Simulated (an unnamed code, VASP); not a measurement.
# TaS2: VASP beside the unnamed code

Aim: how closely do two programs agree when they are given the same cell, functional and k mesh? The cell is taken from a series of VASP runs on this material, whose earlier steps may have relaxed, scaled or displaced it; both programs get it as it stands.

Method: plane waves, with VASP 6.6.1 beside it; band structure at HSE06, in the unnamed code.

## (1) Starting point

The structure is trigonal, space group P-3m1 (No. 164). Conventional cell: a = 3.366 Å, b = 3.366 Å, c = 5.897 Å, α = 90.00°, β = 90.00°, γ = 120.00°. Nearest to Ta lie 6 S at 2.46 Å. Nearest to S lie 3 Ta at 2.46 Å. Farther neighbours and most contacts between anions are not listed.

## (2) the unnamed code: band structure, HSE06

The unnamed code runs on its default PAW (the set named soft_2) files.

A single point gives forces, pressure and levels at one fixed geometry, so differences don't come from the geometry; what else differs is listed under the comparison.

input.yaml

```yaml
crystal:
  lattice:
    - [3.3660002125, 0.0, 0.0]
    - [-1.6830001063, 2.9150416932, 0.0]
    - [0.0, 0.0, 5.8975]
  atoms:
    - { symbol: Ta, position: [0.0, 0.0, 0.0] }
    - { symbol: S, position: [0.3333333333, 0.6666666667, 0.256226196] }
    - { symbol: S, position: [0.6666666667, 0.3333333333, 0.743773804] }
hamiltonian:
  xc: { exchange: pbe, correlation: pbe, exx: { coeff: 0.25, omega: 0.2 } }
  pseudopotentials: { kind: paw }
kpoints:
  mp_grid: { grid: [5, 5, 3] }
  band_path:
    path:
      - [0.0, 0.0, 0.0]
      - [0.44444, 0.0, 0.0]
      - [0.38889, 0.22222, 0.0]
      - [0.18519, 0.18519, 0.0]
      - [0.0, 0.0, 0.11111]
      - [0.0, 0.0, 0.5]
      - [0.44444, 0.0, 0.5]
      - [0.38889, 0.22222, 0.5]
      - [0.18519, 0.18519, 0.5]
      - [0.5, 0.0, 0.38889]
      - [0.33333, 0.33333, 0.0]
      - [0.33333, 0.33333, 0.5]
    npoints: 1
scf:
  occupations: { method: gaussian, width: 0.03 }
  n_extra_bands: 7
output:
  forces: true
  stress: true
  eigenvalues: true
```

The run is started by

```sh
$ dft run input.yaml --threads 4 --pin off --max-ram 9216MiB --backend cpu --events-out ev --progress --plain --runs-dir out
```

Numbers of over 12 decimals in the logs are rounded to 6 here.

Output:

```text
Warning: output.stress: scf.convergence.dr2_threshold = 1e-7 eV (the SCF's general default) is looser than the 3e-10 eV advised for a printed stress (1e-10 eV for each atom of the cell: 3). What an SCF threshold leaves in a stress goes as its square root, and in the free energy as the threshold itself, and one threshold admits the most on a small cell: [figures from the program's tests cut] Set scf.convergence.dr2_threshold to 3e-10 eV or tighter. The threshold is an SCF's pass mark: one that does not reach it within its budget of iterations ends unconverged, or closes short of it on a stop that the run arms, and scf.convergence.dr2_threshold's page says what that costs each kind of run
Warning: output.stress: scf.exx.energy_threshold = 1e-6 eV is looser than the 3e-8 eV advised for a stress under a hybrid functional (1e-8 eV for each atom of the cell: 3). Every SCF of the exchange loop can meet its threshold on dr2 while the loop round them stops early: no threshold on dr2 bounds what that leaves in the stress. Set scf.exx.energy_threshold to 3e-8 eV or tighter. The threshold is the loop's pass mark: a loop that does not reach it within its budget of cycles ends unconverged, and scf.exx.energy_threshold's page has the law
scf.n_extra_bands = 7 over 13 filled bands (N_el = 25.0): the run solves 20 bands
Engine: dft, aarch64-unknown-linux-gnu
Pseudopotentials: kind: paw
Pseudopotential: Ta, paw, valence charge 13, recommended cutoff 420 eV (normal), Ta.paw
Pseudopotential: S, paw, valence charge 6, recommended cutoff 420 eV (normal), S.paw
Functional definition: unnamed
  parameter a_1 = 0.25
  parameter omega_1 = 0.2/angstrom
  exchange = pbe_x + (-a_1)*pbe_x_sr(omega_1) + a_1*exact_x_sr(omega_1)
  correlation = pbe_c
Crystal: 3 atoms, lattice volume = 57.866 Å³
Basis set: ecut = 420 eV, 1135 PW (Γ), exchange–correlation on 48×48×80 points (8 copies of the dense FFT grid, shifted against one another)
Bands: 20, of which v1, the nominal top of the filled ones, is band 13 counted from 1 (12 counted from 0)
Symmetry: 12 space group operations
Space group: P-3m1 (ITA 164), of the structure as read, at distance tolerance 3.9e-5 Å
k-points: 12 of 75
Non-local potential: Ta, projectors of the file, l = 0: 3, l = 1: 2, l = 2: 2, l = 3: 1
Non-local potential: S, projectors of the file, l = 0: 2, l = 1: 2, l = 2: 2
PAW form: soft (Blöchl's): semilocal exchange-correlation on the pseudo side does not see the compensation charge
PAW frozen core: Ta, regenerated for the run's functional, and the local potential with it (the file was generated under x = pbe(κ = 0.804, μ = 0.219515), c = pbe(β = 0.066725))
PAW frozen core: S, regenerated for the run's functional, and the local potential with it (the file was generated under x = pbe(κ = 0.804, μ = 0.219515), c = pbe(β = 0.066725))
PAW one-centre angular grid: Ta, 590 points (default); XC on 64 Gauss nodes
PAW one-centre angular grid: S, 110 points (default); XC on 64 Gauss nodes
Initial density: superposition of atomic densities (neutral atoms: chi_scale 0, normalization atom), corrected by the library's trained network
Initial wavefunctions: pseudopotential atomic-orbital guess
Functional: x = pbe(κ = 0.804, μ = 0.219515), c = pbe(β = 0.066725), warm-up for x = pbe(κ = 0.804, μ = 0.219515) + 0.25 (exact − pbe) at short range (hse, ω = 0.2 Å⁻¹), c = pbe(β = 0.066725)
SCF iter   1: F=—  HF=-11739.459817 eV  |F-HF|=—  |Δ(HF+E_count)|=         —  Δρ=4.30e-3  dr2=1.87e-2  ethr=1.77e-3  ⟨swp⟩=9.7  Hψ=1121  notcnv=0
preconditioner: auto → none  [insulator: Δε(μ)=0.238 eV  Ē_g=10.645 eV  σ=0.030 eV  W_gap=0.66  n_scr=10 (ndim 8)  ℏωp=20.1 eV  f_vac=0.010  D(μ)=2.21/eV (n_scr^D=22)]
iter 2 solved again at ethr=6.36e-6 eV; its pass at ethr=7.47e-5 eV (dr2=1.59e-3 eV) is discarded
SCF iter   2: F=—  HF=-11739.455027 eV  |F-HF|=—  |Δ(HF+E_count)|=   4.79e-3  Δρ=1.62e-3  dr2=1.57e-3  ethr=6.36e-6  ⟨swp⟩=2.4  Hψ=1001  notcnv=0  defer=1
SCF iter   3: F=—  HF=-11739.454960 eV  |F-HF|=—  |Δ(HF+E_count)|=   6.75e-5  Δρ=6.00e-4  dr2=4.58e-4  ethr=6.28e-6  ⟨swp⟩=3.2  Hψ=555  notcnv=0  defer=1
SCF iter   4: F=—  HF=-11739.454934 eV  |F-HF|=—  |Δ(HF+E_count)|=   2.57e-5  Δρ=2.18e-4  dr2=1.10e-5  ethr=1.83e-6  ⟨swp⟩=3.1  Hψ=431  notcnv=0  defer=1
SCF iter   5: F=—  HF=-11739.454952 eV  |F-HF|=—  |Δ(HF+E_count)|=   1.76e-5  Δρ=3.76e-5  dr2=7.79e-7  ethr=4.39e-8  ⟨swp⟩=3.1  Hψ=491  notcnv=0  defer=1
SCF iter   6: F=—  HF=-11739.454951 eV  |F-HF|=—  |Δ(HF+E_count)|=   2.61e-7  Δρ=1.36e-5  dr2=9.84e-8  ethr=3.12e-9  ⟨swp⟩=2.8  Hψ=415  notcnv=0  defer=1
SCF iter   7: F=—  HF=-11739.454951 eV  |F-HF|=—  |Δ(HF+E_count)|=   9.53e-9  Δρ=3.24e-6  dr2=8.86e-9  ethr=3.94e-10  ⟨swp⟩=3.2  Hψ=508  notcnv=0  defer=1
SCF iter   8: F=-11739.454951 eV  HF=-11739.454951 eV  |F-HF|=6.62e-10  |Δ(HF+E_count)|=   2.59e-9  Δρ=1.14e-6  dr2=8.45e-10  ethr=3.54e-11  ⟨swp⟩=3.1  Hψ=455  notcnv=0  defer=1
SCF 1 converged in 8 iterations: F = -11739.454951 eV  dr2 = 8.45e-10
  greatest PAW one-centre occupation: 0.998 electrons in one spin orbital (limit 2), on the Ta atom at site 0 (counted from 0), in its partial waves of l = 0
Initial density: handed on by an earlier stage of this run
Initial wavefunctions: those handed on with the density
Functional: x = pbe(κ = 0.804, μ = 0.219515) + 0.25 (exact − pbe) at short range (hse, ω = 0.2 Å⁻¹), c = pbe(β = 0.066725)
Exchange kernel: α = 0.2500, screened, ω = 0.2000 Å⁻¹, Wigner–Seitz truncation, v(0) = 1117.4211 eV·Å³, q-mesh 5×5×3, nearest image of the exchange supercell L = 16.83 Å, pair-density grid 15×15×25, without the augmentation charges, whose exchange is taken in its separable form by FFT convolution over the k-point mesh (sized by the pseudopotential files, 20×20×40 at the most), smooth part of the exact exchange by density-matrix convolution
Frozen-core exchange: fock
iter 1 solved again at ethr=2.66e-4 eV; its pass at ethr=1.00e-1 eV (dr2=6.65e-2 eV) is discarded
[...]
preconditioner: auto → none  [insulator: Δε(μ)=0.329 eV  Ē_g=12.210 eV  σ=0.030 eV  W_gap=0.64  n_scr=10 (ndim 8)  ℏωp=20.1 eV  f_vac=0.009  D(μ)=2.03/eV (n_scr^D=22)]
[...]
SCF 2 stopped early in 9 iterations: F = -11741.153829 eV  dr2 = 3.04e-7
  Residual-converged pass: ⟨swp⟩=3.0  Hψ=479  notcnv=0  max |occ|·‖R‖ = 6.6e-6 eV (tolerance 6.7e-6 eV)  dr2=3.04e-7  dr2_onsite=9.20e-10  max |Δocc| = 3.5e-11
  greatest PAW one-centre occupation: 0.997 electrons in one spin orbital (limit 2), on the Ta atom at site 0 (counted from 0), in its partial waves of l = 0
hybrid outer 1: dexx = +6.588e-3 eV, tail = 8.39e-6 eV
Exchange kernel: α = 0.2500, screened, ω = 0.2000 Å⁻¹, Wigner–Seitz truncation, v(0) = 1117.4211 eV·Å³, q-mesh 5×5×3, nearest image of the exchange supercell L = 16.83 Å, pair-density grid 15×15×25, without the augmentation charges, whose exchange is taken in its separable form by FFT convolution over the k-point mesh (sized by the pseudopotential files, 20×20×40 at the most), smooth part of the exact exchange by density-matrix convolution
Frozen-core exchange: fock
SCF iter   1: F=—  HF=-11741.153735 eV  |F-HF|=—  |Δ(HF+E_count)|=         —  Δρ=6.40e-5  dr2=3.75e-6  ethr=1.68e-7  ⟨swp⟩=4.2  Hψ=602  notcnv=0
preconditioner: auto → none  [insulator: Δε(μ)=0.285 eV  Ē_g=12.154 eV  σ=0.030 eV  W_gap=0.64  n_scr=10 (ndim 8)  ℏωp=20.1 eV  f_vac=0.009  D(μ)=2.05/eV (n_scr^D=22)]
SCF iter   2: F=—  HF=-11741.153735 eV  |F-HF|=—  |Δ(HF+E_count)|=   6.66e-7  Δρ=1.78e-5  dr2=1.92e-6  ethr=8.20e-9  ⟨swp⟩=2.7  Hψ=405  notcnv=0
SCF iter   3: F=—  HF=-11741.153735 eV  |F-HF|=—  |Δ(HF+E_count)|=   3.49e-8  Δρ=2.34e-6  dr2=1.85e-6  ethr=3.39e-10  ⟨swp⟩=3.0  Hψ=436  notcnv=0
SCF iter   4: F=—  HF=-11741.153766 eV  |F-HF|=—  |Δ(HF+E_count)|=   3.11e-5  Δρ=3.00e-5  dr2=9.13e-7  ethr=1.02e-11  ⟨swp⟩=5.1  Hψ=939  notcnv=0
SCF iter   5: F=—  HF=-11741.153766 eV  |F-HF|=—  |Δ(HF+E_count)|=   2.47e-7  Δρ=4.82e-6  dr2=3.62e-8  ethr=1.02e-11  ⟨swp⟩=4.9  Hψ=688  notcnv=0
SCF iter   6: F=—  HF=-11741.153766 eV  |F-HF|=—  |Δ(HF+E_count)|=   2.67e-9  Δρ=5.01e-7  dr2=2.56e-8  ethr=1.02e-11  ⟨swp⟩=3.0  Hψ=490  notcnv=0
SCF iter   7: F=—  HF=-11741.153766 eV  |F-HF|=—  |Δ(HF+E_count)|=   1.56e-7  Δρ=4.05e-6  dr2=9.79e-9  ethr=1.00e-12  ⟨swp⟩=5.0  Hψ=736  notcnv=0
SCF iter   8: F=—  HF=-11741.153766 eV  |F-HF|=—  |Δ(HF+E_count)|=   3.22e-9  Δρ=2.39e-7  dr2=7.59e-10  ethr=1.00e-12  ⟨swp⟩=4.0  Hψ=641  notcnv=0
Mixer restart at iter 8: flushing history
SCF iter   9: F=-11741.153766 eV  HF=-11741.153766 eV  |F-HF|=1.20e-10  |Δ(HF+E_count)|=   4.09e-9  Δρ=7.27e-7  dr2=2.43e-10  ethr=1.00e-12  ⟨swp⟩=4.0  Hψ=568  notcnv=0
SCF 3 converged in 9 iterations: F = -11741.153766 eV  dr2 = 2.43e-10
  Residual-converged pass: ⟨swp⟩=3.0  Hψ=441  notcnv=0  max |occ|·‖R‖ = 2.7e-7 eV (tolerance 2.7e-7 eV)  dr2=2.43e-10  dr2_onsite=3.71e-12  max |Δocc| = 1.7e-13
hybrid outer 2: dexx = +2.182e-7 eV, tail = 4.67e-9 eV, Δε = 1.33e-3 eV (about 3.12e-5 eV left of the loop's levels), ΔF = 1.67e-3 eV/Å (tail 3.07e-4)
NSCF: frozen V_eff on 12 k-points
hybrid SCF converged: 2 outer / 18 inner (+8 warm-up), last move |dexx| = 2.18e-7 eV, tail = 4.67e-9 eV
Stability not checked: this state was not tested for a lower state beside it, because the functional holds exact exchange (a hybrid, or Hartree-Fock), whose exchange loop this test does not read (fock_operator; see scf.lower_state_search)
Free energy (F): -11741.153766 eV
Frozen-core exchange: fock
Harris-Foulkes:  -11741.153766 eV  (|F-HF|=1.20e-10)
Internal energy: -11741.152845 eV  (E = F + TS)
E sigma→0 (E₀):  -11741.153305 eV
Entropy (-TS):   -0.000921 eV (-0.307 meV/atom)
Fermi energy:    10.595364 eV
--- Per-component energies (eV) ---
  E_band       = -231.488481
  E_kinetic    = 577.986871
  E_local      = -1378.775106  (includes V_loc(G=0)·N_el)
  E_nonlocal   = 73.007889
  E_hartree    = 519.114828
  E_xc         = -330.290402
  E_vxc        = -302.940053  (∫ρ·V_xc dr)
  E_exx        = -58.948023  (= α·E_x^exact, valence–valence)
  E_paw        = -9621.888150  (= ΣΔE_a)
  E_vpaw       = -121.101822  (= ΣTr[D̂ρ^β])
  E_aug_tail   = 0.000140  (compensation charges beyond the density's cutoff)
  E_ewald      = -1517.821215
  E_core_change = -3.539677  (= ΣΔE_core)
  E_smearing   = -0.000921  (= −TS)
  E_closure    = -0.000000  (closes the sum)
  Σ components = -11741.153766   (vs F -11741.153766, Δ=1.82e-12)
--- Forces (eV/Å), atoms counted from 1 ---
  atom   1  Ta     0.00000000     0.00000000     0.00000000
  atom   2  S      0.00000000     0.00000000    -0.13556621
  atom   3  S      0.00000000    -0.00000000     0.13556621
  max |Σ_I F_I| component: 2.31e-18 eV/Å
--- Stress (GPa, compression-positive) ---
        0.927468       0.000000       0.000000
        0.000000       0.927468      -0.000000
        0.000000      -0.000000       1.517497
  P = ⅓ Tr σ = 1.1241 GPa (11.241 kbar)
--- Band table (eV; the first three rows and the last of 12) ---
  k-point 0: bands = [... 9 lower, 8.6122, 9.2756, 9.2756, 10.6358, 10.6358, 10.7788, 14.8206, 14.8206, ... 3 higher]
  k-point 1: bands = [... 9 lower, 6.7689, 9.1488, 9.1488, 10.6029, 10.6029, 11.6521, 15.1713, 15.1713, ... 3 higher]
  k-point 2: bands = [... 9 lower, 6.2888, 8.0175, 8.3978, 10.1696, 11.9289, 12.0308, 14.7872, 14.9981, ... 3 higher]
  k-point 11: bands = [... 9 lower, 5.6681, 6.0077, 6.7972, 10.8441, 12.9408, 13.2621, 14.8841, 16.3580, ... 3 higher]
```

Run time: 47 s. Hardware: 4 threads of Arm Neoverse N1, shared host; peak memory 0.86 GiB.

In the SCF lines HF is the Harris–Foulkes energy and dr2 the Hartree energy of the density residual, in eV; the loop may stop once dr2 is under the threshold and the program's other checks hold. Hψ counts applications of the Hamiltonian.

(Part 1 of 2 ends here.)

[Lines on the potential files, build, host, timing and source positions are cut from VASP's logs without a mark.]

[Logs are printed without paths, hosts, clocks, repeated set-up lines and the standing remarks that a program may print on its own settings, such as how far it seeks lower states.]

[Hosts, paths, dates, database ids (printed as entryN), source tags and the programs' standing remarks are cut or masked in the printed files.]
